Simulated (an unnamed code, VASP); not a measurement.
# BaTe in two plane-wave programs

Aim: how closely do two programs agree when they are given the same cell, functional and k mesh? The cell comes out of the VASP series on this material, whose earlier steps may have relaxed, scaled or displaced it; both programs get it as it stands.

Method: plane waves, with VASP 6.6.1 beside it; band structure at HSE06, in the unnamed code.

### 1. The structure

It takes space group Pm-3m (No. 221, cubic). Conventional cell: a = 4.262 Å, b = 4.262 Å, c = 4.262 Å, α = 90.00°, β = 90.00°, γ = 90.00°. Nearest to Ba lie 8 Te at 3.69 Å. Nearest to Te lie 8 Ba at 3.69 Å. Farther neighbours and most contacts between anions are not listed.

### 2. The unnamed code: band structure, HSE06

The unnamed code runs on its default PAW (the set named soft_2) files.

Levels along a path test the potential and the projectors away from the mesh points.

Input file input.yaml:

```yaml
crystal:
  lattice:
    - [4.262466, 0.0, 0.0]
    - [0.0, 4.262466, 0.0]
    - [0.0, 0.0, 4.262466]
  atoms:
    - { symbol: Ba, position: [0.0, 0.0, 0.0] }
    - { symbol: Te, position: [0.5, 0.5, 0.5] }
hamiltonian:
  xc: { exchange: pbe, correlation: pbe, exx: { coeff: 0.25, omega: 0.2 } }
  pseudopotentials: { kind: paw }
kpoints:
  mp_grid: { grid: [4, 4, 4] }
  band_path:
    path:
      - [0.0, 0.0, 0.0]
      - [0.0, 0.28571, 0.0]
      - [0.0, 0.5, 0.0]
      - [0.28571, 0.5, 0.0]
      - [0.5, 0.5, 0.0]
      - [0.42857, 0.42857, 0.0]
      - [0.14286, 0.14286, 0.0]
      - [0.07143, 0.07143, 0.07143]
      - [0.35714, 0.35714, 0.35714]
      - [0.35714, 0.5, 0.35714]
      - [0.07143, 0.5, 0.07143]
      - [0.5, 0.5, 0.14286]
      - [0.5, 0.5, 0.5]
    npoints: 1
scf:
  occupations: { method: gaussian, width: 0.02 }
  n_extra_bands: 7
output:
  forces: true
  stress: true
  eigenvalues: true
```

Launch:

```bash
$ dft run input.yaml --threads 4 --pin off --max-ram 9216MiB --backend cpu --events-out ev --progress --plain --runs-dir out
```

Numbers of over 12 decimals in the logs are rounded to 6 here.

What it wrote:

```text
Warning: output.stress: scf.convergence.dr2_threshold = 1e-7 eV (the SCF's general default) is looser than the 2e-10 eV advised for a printed stress (1e-10 eV for each atom of the cell: 2). What an SCF threshold leaves in a stress goes as its square root, and in the free energy as the threshold itself, and one threshold admits the most on a small cell: [figures from the program's tests cut] Set scf.convergence.dr2_threshold to 2e-10 eV or tighter. The threshold is an SCF's pass mark: one that does not reach it within its budget of iterations ends unconverged, or closes short of it on a stop that the run arms, and scf.convergence.dr2_threshold's page says what that costs each kind of run
Warning: output.stress: scf.exx.energy_threshold = 1e-6 eV is looser than the 2e-8 eV advised for a stress under a hybrid functional (1e-8 eV for each atom of the cell: 2). Every SCF of the exchange loop can meet its threshold on dr2 while the loop round them stops early: no threshold on dr2 bounds what that leaves in the stress. Set scf.exx.energy_threshold to 2e-8 eV or tighter. The threshold is the loop's pass mark: a loop that does not reach it within its budget of cycles ends unconverged, and scf.exx.energy_threshold's page has the law
scf.n_extra_bands = 7 over 13 filled bands (N_el = 26.0): the run solves 20 bands
Engine: dft, aarch64-unknown-linux-gnu
Pseudopotentials: kind: paw
Pseudopotential: Ba, paw, valence charge 10, recommended cutoff 420 eV (normal), Ba.paw
Pseudopotential: Te, paw, valence charge 16, recommended cutoff 420 eV (normal), Te.paw
Functional definition: unnamed
  parameter a_1 = 0.25
  parameter omega_1 = 0.2/angstrom
  exchange = pbe_x + (-a_1)*pbe_x_sr(omega_1) + a_1*exact_x_sr(omega_1)
  correlation = pbe_c
Crystal: 2 atoms, lattice volume = 77.443 Å³
Basis set: ecut = 420 eV, 1503 PW (Γ), exchange–correlation on 60×60×60 points (8 copies of the dense FFT grid, shifted against one another)
Bands: 20, of which v1, the nominal top of the filled ones, is band 13 counted from 1 (12 counted from 0)
Symmetry: 48 space group operations
Space group: Pm-3m (ITA 221), of the structure as read, at distance tolerance 4.3e-5 Å
k-points: 10 of 64
Non-local potential: Ba, projectors of the file, l = 0: 3, l = 1: 2, l = 2: 2, l = 3: 2
Non-local potential: Te, projectors of the file, l = 0: 2, l = 1: 2, l = 2: 2, l = 3: 2
PAW form: soft (Blöchl's): semilocal exchange-correlation on the pseudo side does not see the compensation charge
PAW frozen core: Ba, regenerated for the run's functional, and the local potential with it (the file was generated under x = pbe(κ = 0.804, μ = 0.219515), c = pbe(β = 0.066725))
PAW frozen core: Te, regenerated for the run's functional, and the local potential with it (the file was generated under x = pbe(κ = 0.804, μ = 0.219515), c = pbe(β = 0.066725))
PAW one-centre angular grid: Ba, 194 points (default); XC on 64 Gauss nodes
PAW one-centre angular grid: Te, 590 points (default); XC on 64 Gauss nodes
Initial density: superposition of atomic densities (neutral atoms: chi_scale 0, normalization atom), corrected by the library's trained network
Initial wavefunctions: pseudopotential atomic-orbital guess
Functional: x = pbe(κ = 0.804, μ = 0.219515), c = pbe(β = 0.066725), warm-up for x = pbe(κ = 0.804, μ = 0.219515) + 0.25 (exact − pbe) at short range (hse, ω = 0.2 Å⁻¹), c = pbe(β = 0.066725)
SCF iter   1: F=—  HF=-12932.771569 eV  |F-HF|=—  |Δ(HF+E_count)|=         —  Δρ=1.24e-3  dr2=1.51e-3  ethr=1.77e-3  ⟨swp⟩=13.9  Hψ=1241  notcnv=0
preconditioner: auto → none  [insulator: Δε(μ)=0.896 eV  Ē_g=12.145 eV  σ=0.020 eV  W_gap=1.00  n_scr=18 (ndim 8)  ℏωp=15.8 eV  f_vac=0.000  D(μ)=0.00/eV (n_scr^D=0)]
SCF iter   2: F=—  HF=-12932.773359 eV  |F-HF|=—  |Δ(HF+E_count)|=   1.79e-3  Δρ=6.20e-4  dr2=1.83e-4  ethr=5.80e-6  ⟨swp⟩=6.6  Hψ=728  notcnv=0  defer=4
SCF iter   3: F=-12932.774012 eV  HF=-12932.773803 eV  |F-HF|=2.10e-4  |Δ(HF+E_count)|=   4.44e-4  Δρ=3.31e-4  dr2=3.26e-5  ethr=7.05e-7  ⟨swp⟩=3.3  Hψ=408  notcnv=0  defer=2
SCF 1 stopped early in 3 iterations: F = -12932.774012 eV  dr2 = 3.26e-5
  greatest PAW one-centre occupation: 0.998 electrons in one spin orbital (limit 2), on the Te atom at site 1 (counted from 0), in its partial waves of l = 2
Initial density: handed on by an earlier stage of this run
Initial wavefunctions: those handed on with the density
Functional: x = pbe(κ = 0.804, μ = 0.219515) + 0.25 (exact − pbe) at short range (hse, ω = 0.2 Å⁻¹), c = pbe(β = 0.066725)
Exchange kernel: α = 0.2500, screened, ω = 0.2000 Å⁻¹, Wigner–Seitz truncation, v(0) = 1120.1334 eV·Å³, q-mesh 4×4×4, nearest image of the exchange supercell L = 17.05 Å, pair-density grid 20×20×20, without the augmentation charges, whose exchange is taken in its separable form by FFT convolution over the k-point mesh (sized by the pseudopotential files, 30×30×30 at the most), smooth part of the exact exchange by density-matrix convolution
Frozen-core exchange: fock
SCF iter   1: F=—  HF=-12942.382790 eV  |F-HF|=—  |Δ(HF+E_count)|=         —  Δρ=2.73e-3  dr2=1.56e-2  ethr=1.25e-6  ⟨swp⟩=11.9  Hψ=1174  notcnv=0
preconditioner: auto → none  [insulator: Δε(μ)=1.634 eV  Ē_g=13.735 eV  σ=0.020 eV  W_gap=1.00  n_scr=18 (ndim 8)  ℏωp=15.8 eV  f_vac=0.000  D(μ)=0.00/eV (n_scr^D=0)]
SCF iter   2: F=—  HF=-12942.377237 eV  |F-HF|=—  |Δ(HF+E_count)|=   5.55e-3  Δρ=1.16e-3  dr2=1.13e-3  ethr=1.25e-6  ⟨swp⟩=5.5  Hψ=771  notcnv=0
SCF iter   3: F=—  HF=-12942.380566 eV  |F-HF|=—  |Δ(HF+E_count)|=   3.33e-3  Δρ=7.65e-4  dr2=3.45e-4  ethr=1.25e-6  ⟨swp⟩=5.5  Hψ=677  notcnv=0
SCF iter   4: F=—  HF=-12942.380517 eV  |F-HF|=—  |Δ(HF+E_count)|=   4.91e-5  Δρ=3.45e-4  dr2=6.76e-5  ethr=1.25e-6  ⟨swp⟩=2.8  Hψ=351  notcnv=0
iter 5 solved again at ethr=5.23e-10 eV; its pass at ethr=2.08e-7 eV (dr2=1.36e-7 eV) is discarded
SCF iter   5: F=—  HF=-12942.380516 eV  |F-HF|=—  |Δ(HF+E_count)|=   1.19e-6  Δρ=1.85e-5  dr2=6.16e-6  ethr=5.23e-10  ⟨swp⟩=5.6  Hψ=1131  notcnv=0  defer=1
eigensolver tolerance schedule calibrated: the retry pair's looser diagonalisation under-reported the residual by θ = 0.71 (0.27/decade); ethr = c·dr2/N_el runs at the constant in force after the calibration composes with the one it found (an armed cap, an earlier calibration), c = 1.3e-2
SCF iter   6: F=-12942.380560 eV  HF=-12942.380563 eV  |F-HF|=3.28e-6  |Δ(HF+E_count)|=   4.72e-5  Δρ=4.22e-5  dr2=3.69e-6  ethr=2.42e-10  ⟨swp⟩=6.6  Hψ=881  notcnv=0  defer=3
SCF 2 stopped early in 6 iterations: F = -12942.380560 eV  dr2 = 3.69e-6
hybrid outer 1: dexx = +3.882e-3 eV, tail = 5.62e-5 eV
Exchange kernel: α = 0.2500, screened, ω = 0.2000 Å⁻¹, Wigner–Seitz truncation, v(0) = 1120.1334 eV·Å³, q-mesh 4×4×4, nearest image of the exchange supercell L = 17.05 Å, pair-density grid 20×20×20, without the augmentation charges, whose exchange is taken in its separable form by FFT convolution over the k-point mesh (sized by the pseudopotential files, 30×30×30 at the most), smooth part of the exact exchange by density-matrix convolution
Frozen-core exchange: fock
SCF iter   1: F=—  HF=-12942.380604 eV  |F-HF|=—  |Δ(HF+E_count)|=         —  Δρ=2.96e-5  dr2=1.57e-6  ethr=1.08e-6  ⟨swp⟩=5.6  Hψ=479  notcnv=0
preconditioner: auto → none  [insulator: Δε(μ)=1.551 eV  Ē_g=13.722 eV  σ=0.020 eV  W_gap=1.00  n_scr=18 (ndim 8)  ℏωp=15.8 eV  f_vac=0.000  D(μ)=0.00/eV (n_scr^D=0)]
SCF iter   2: F=—  HF=-12942.380604 eV  |F-HF|=—  |Δ(HF+E_count)|=   3.02e-7  Δρ=1.02e-5  dr2=7.01e-8  ethr=8.01e-10  ⟨swp⟩=5.1  Hψ=657  notcnv=0
SCF iter   3: F=—  HF=-12942.380604 eV  |F-HF|=—  |Δ(HF+E_count)|=   1.50e-8  Δρ=1.97e-6  dr2=1.96e-8  ethr=3.10e-11  ⟨swp⟩=4.7  Hψ=631  notcnv=0
SCF iter   4: F=-12942.380604 eV  HF=-12942.380604 eV  |F-HF|=6.37e-9  |Δ(HF+E_count)|=   1.08e-7  Δρ=1.98e-6  dr2=8.21e-9  ethr=1.00e-12  ⟨swp⟩=6.5  Hψ=699  notcnv=0
SCF 3 converged in 4 iterations: F = -12942.380604 eV  dr2 = 8.21e-9
  Residual-converged pass: ⟨swp⟩=1.8  Hψ=225  notcnv=0  max |occ|·‖R‖ = 2.3e-6 eV (tolerance 2.4e-6 eV)  dr2=8.21e-9  dr2_onsite=8.53e-11  max |Δocc| = 0.0e0
hybrid outer 2: dexx = +1.480e-7 eV, tail = 2.01e-8 eV, Δε = 2.70e-3 eV (about 1.46e-4 eV left of the loop's levels)
NSCF: frozen V_eff on 13 k-points
hybrid SCF converged: 2 outer / 10 inner (+3 warm-up), last move |dexx| = 1.48e-7 eV, tail = 2.01e-8 eV
Stability not checked: this state was not tested for a lower state beside it, because the functional holds exact exchange (a hybrid, or Hartree-Fock), whose exchange loop this test does not read (fock_operator; see scf.lower_state_search)
Free energy (F): -12942.380604 eV
Frozen-core exchange: fock
Harris-Foulkes:  -12942.380604 eV  (|F-HF|=6.37e-9)
Internal energy: -12942.380604 eV  (E = F + TS)
E sigma→0 (E₀):  -12942.380604 eV
Fermi energy:    8.734756 eV
--- Per-component energies (eV) ---
  E_band       = -347.955592
  E_kinetic    = 348.833876
  E_local      = -1673.174526  (includes V_loc(G=0)·N_el)
  E_nonlocal   = -254.797958
  E_hartree    = 968.356834
  E_xc         = -235.787822
  E_vxc        = -193.642442  (∫ρ·V_xc dr)
  E_exx        = -64.538393  (= α·E_x^exact, valence–valence)
  E_paw        = -9891.338029  (= ΣΔE_a)
  E_vpaw       = -382.814190  (= ΣTr[D̂ρ^β])
  E_aug_tail   = -0.000210  (compensation charges beyond the density's cutoff)
  E_ewald      = -2139.605768
  E_core_change = -0.328608  (= ΣΔE_core)
  E_smearing   = -0.000000  (= −TS)
  E_closure    = -0.000000  (closes the sum)
  Σ components = -12942.380604   (vs F -12942.380604, Δ=0.00e0)
--- Forces (eV/Å), atoms counted from 1 ---
  atom   1  Ba    -0.00000000    -0.00000000     0.00000000
  atom   2  Te     0.00000000     0.00000000     0.00000000
  max |Σ_I F_I| component: 8.55e-31 eV/Å
--- Stress (GPa, compression-positive) ---
       -0.718310       0.000000       0.000000
       -0.000000      -0.718310       0.000000
        0.000000       0.000000      -0.718310
  P = ⅓ Tr σ = -0.7183 GPa (-7.183 kbar)
--- Band table (eV; the first three rows and the last of 10) ---
  k-point 0: bands = [... 9 lower, -3.3269, 7.5604, 7.5604, 7.5604, 9.5098, 9.5098, 11.1850, 13.5118, ... 3 higher]
  k-point 1: bands = [... 9 lower, -2.8867, 5.5810, 7.3333, 7.3333, 9.8817, 11.1251, 13.0215, 13.7186, ... 3 higher]
  k-point 2: bands = [... 9 lower, -2.4515, 4.3444, 7.1086, 7.1086, 10.4424, 13.1896, 13.7289, 13.9442, ... 3 higher]
  k-point 9: bands = [... 9 lower, -2.2589, 4.8692, 4.8692, 4.8692, 13.4631, 13.4631, 13.4631, 15.3731, ... 3 higher]
```

Run time: 44 s. Hardware: 4 threads of Arm Neoverse V1, shared host; peak memory 1.3 GiB.

The column dr2 measures how far the density is from self-consistency, as an energy; F and HF (Harris–Foulkes) agree once it is small.

### 3. VASP: band structure, HSE06

The same cell, functional, mesh and smearing now go to VASP, with its own data sets and cutoff.

Lines of VASP's logs that name or quote its potential files are left out.

Input file INCAR:

```
SYSTEM = BaTe
PREC = Accurate
ENCUT = 400
EDIFF = 1E-06
NELM = 100
ISMEAR = 0
SIGMA = 0.02
LREAL = .FALSE.
ALGO = Normal
LHFCALC = .TRUE.
AEXX = 0.25
GGA = PE
HFSCREEN = 0.2
LASPH = .TRUE.
NBANDS = 14
PRECFOCK = Fast
LORBIT = 11
LWAVE = .FALSE.
LCHARG = .FALSE.
KPAR = 4
ISIF = 2
```

Input file POSCAR:

```
BaTe
1.0
    4.2624660000      0.0000000000      0.0000000000
    0.0000000000      4.2624660000      0.0000000000
    0.0000000000      0.0000000000      4.2624660000
Ba Te
1 1
Direct
    0.0000000000      0.0000000000      0.0000000000
    0.5000000000      0.5000000000      0.5000000000
```

Input file KPOINTS:

```
Automatic mesh
0
Gamma
4 4 4
0 0 0
```

Input file KPOINTS_OPT:

```
Line mode
8
Line-mode
Reciprocal
  0.00000000   0.00000000   0.00000000 GAMMA
  0.00000000   0.50000000   0.00000000 X

  0.00000000   0.50000000   0.00000000 X
  0.50000000   0.50000000   0.00000000 M

  0.50000000   0.50000000   0.00000000 M
  0.00000000   0.00000000   0.00000000 GAMMA

  0.00000000   0.00000000   0.00000000 GAMMA
  0.50000000   0.50000000   0.50000000 R

  0.50000000   0.50000000   0.50000000 R
  0.00000000   0.50000000   0.00000000 X

  0.50000000   0.50000000   0.00000000 M
  0.50000000   0.50000000   0.50000000 R
```

Potentials, in the order of the species: Ba_sv and Te (LDA family, release 64).

Launch:

```bash
$ mpirun -np 4 vasp_std
```

What it wrote:

```text
[banner, memory and clock lines left out]
running    4 mpi-ranks, on    1 nodes
 distrk:  each k-point on    1 cores,    4 groups
 distr:  one band on    1 cores,    1 groups

 POSCAR found type information on POSCAR BaTe
 POSCAR found :  2 types and       2 ions
|                                                                             |
|               ----> ADVICE to this user running VASP <----                  |
|                                                                             |
|     You enforced a specific xc type in the INCAR file but a different       |
|     [... a line on the potential file left out ...]
|     I HOPE YOU KNOW WHAT YOU ARE DOING!                                     |
|                                                                             |

 LDA part: xc-table for (Slater+PW92), standard interpolation
 found WAVECAR, reading the header
 POSCAR, INCAR and KPOINTS ok, starting setup
 FFT: planning ... GRIDC
 FFT: planning ... GRID_SOFT
 FFT: planning ... GRID
 reading WAVECAR
 the WAVECAR file was read successfully
 initial charge from wavefunction
 entering main loop
       N       E                     dE             d eps       ncg     rms          rms(c)
DAV:   1    -0.942826294522E+01   -0.94283E+01   -0.91774E-01   280   0.603E+00    0.971E+00
DAV:   2    -0.943356903434E+01   -0.53061E-02   -0.36885E-02   336   0.110E+00    0.620E+00
DAV:   3    -0.943187182245E+01    0.16972E-02   -0.16182E-03   304   0.284E-01    0.375E+00
DAV:   4    -0.943142108608E+01    0.45074E-03   -0.57242E-04   328   0.149E-01    0.228E+00
DAV:   5    -0.943130944370E+01    0.11164E-03   -0.15085E-04   354   0.725E-02    0.137E+00
DAV:   6    -0.943127189370E+01    0.37550E-04   -0.33043E-05   396   0.327E-02    0.808E-01
DAV:   7    -0.943126092072E+01    0.10973E-04   -0.73545E-06   366   0.162E-02    0.480E-01
DAV:   8    -0.943125712584E+01    0.37949E-05   -0.26403E-06   334   0.936E-03    0.282E-01
DAV:   9    -0.943125665200E+01    0.47384E-06   -0.76332E-07   230   0.553E-03
   1 F= -.94312567E+01 E0= -.94312567E+01  d E =-.254237E-16
 Start KPOINTS_OPT (optional k-point list driver)
k-point batch [1-10\48]
       N       E                     dE             ncg
DAV:   1    -0.258421695466E+03   -0.20468E+04      280
DAV:   2    -0.111795450491E+04   -0.85953E+03      380
DAV:   3    -0.120127809847E+04   -0.83324E+02      346
DAV:   4    -0.120389937876E+04   -0.26213E+01      430
DAV:   5    -0.120394745739E+04   -0.48079E-01      346
DAV:   6    -0.120394834806E+04   -0.89067E-03      402
DAV:   7    -0.120394836916E+04   -0.21094E-04      340
DAV:   8    -0.120394836935E+04   -0.19667E-06      218
[...]
k-point batch [41-48\48]
       N       E                     dE             ncg
DAV:   1     0.283690806841E+03   -0.40266E+04      224
DAV:   2    -0.269365905172E+03   -0.55306E+03      302
DAV:   3    -0.313124233088E+03   -0.43758E+02      278
DAV:   4    -0.314249586612E+03   -0.11254E+01      354
DAV:   5    -0.314270530639E+03   -0.20944E-01      334
DAV:   6    -0.314270800122E+03   -0.26948E-03      336
DAV:   7    -0.314270803389E+03   -0.32674E-05      258
DAV:   8    -0.314270803470E+03   -0.81229E-07      232
```

(Part 1 of 2 ends here.)

[Lines on the potential files, build, host, timing and source positions are cut from VASP's logs without a mark.]

[Logs are printed without paths, hosts, clocks, repeated set-up lines and the standing remarks that a program may print on its own settings, such as how far it seeks lower states.]

[Hosts, paths, dates, database ids (printed as entryN), source tags and the programs' standing remarks are cut or masked in the printed files.]
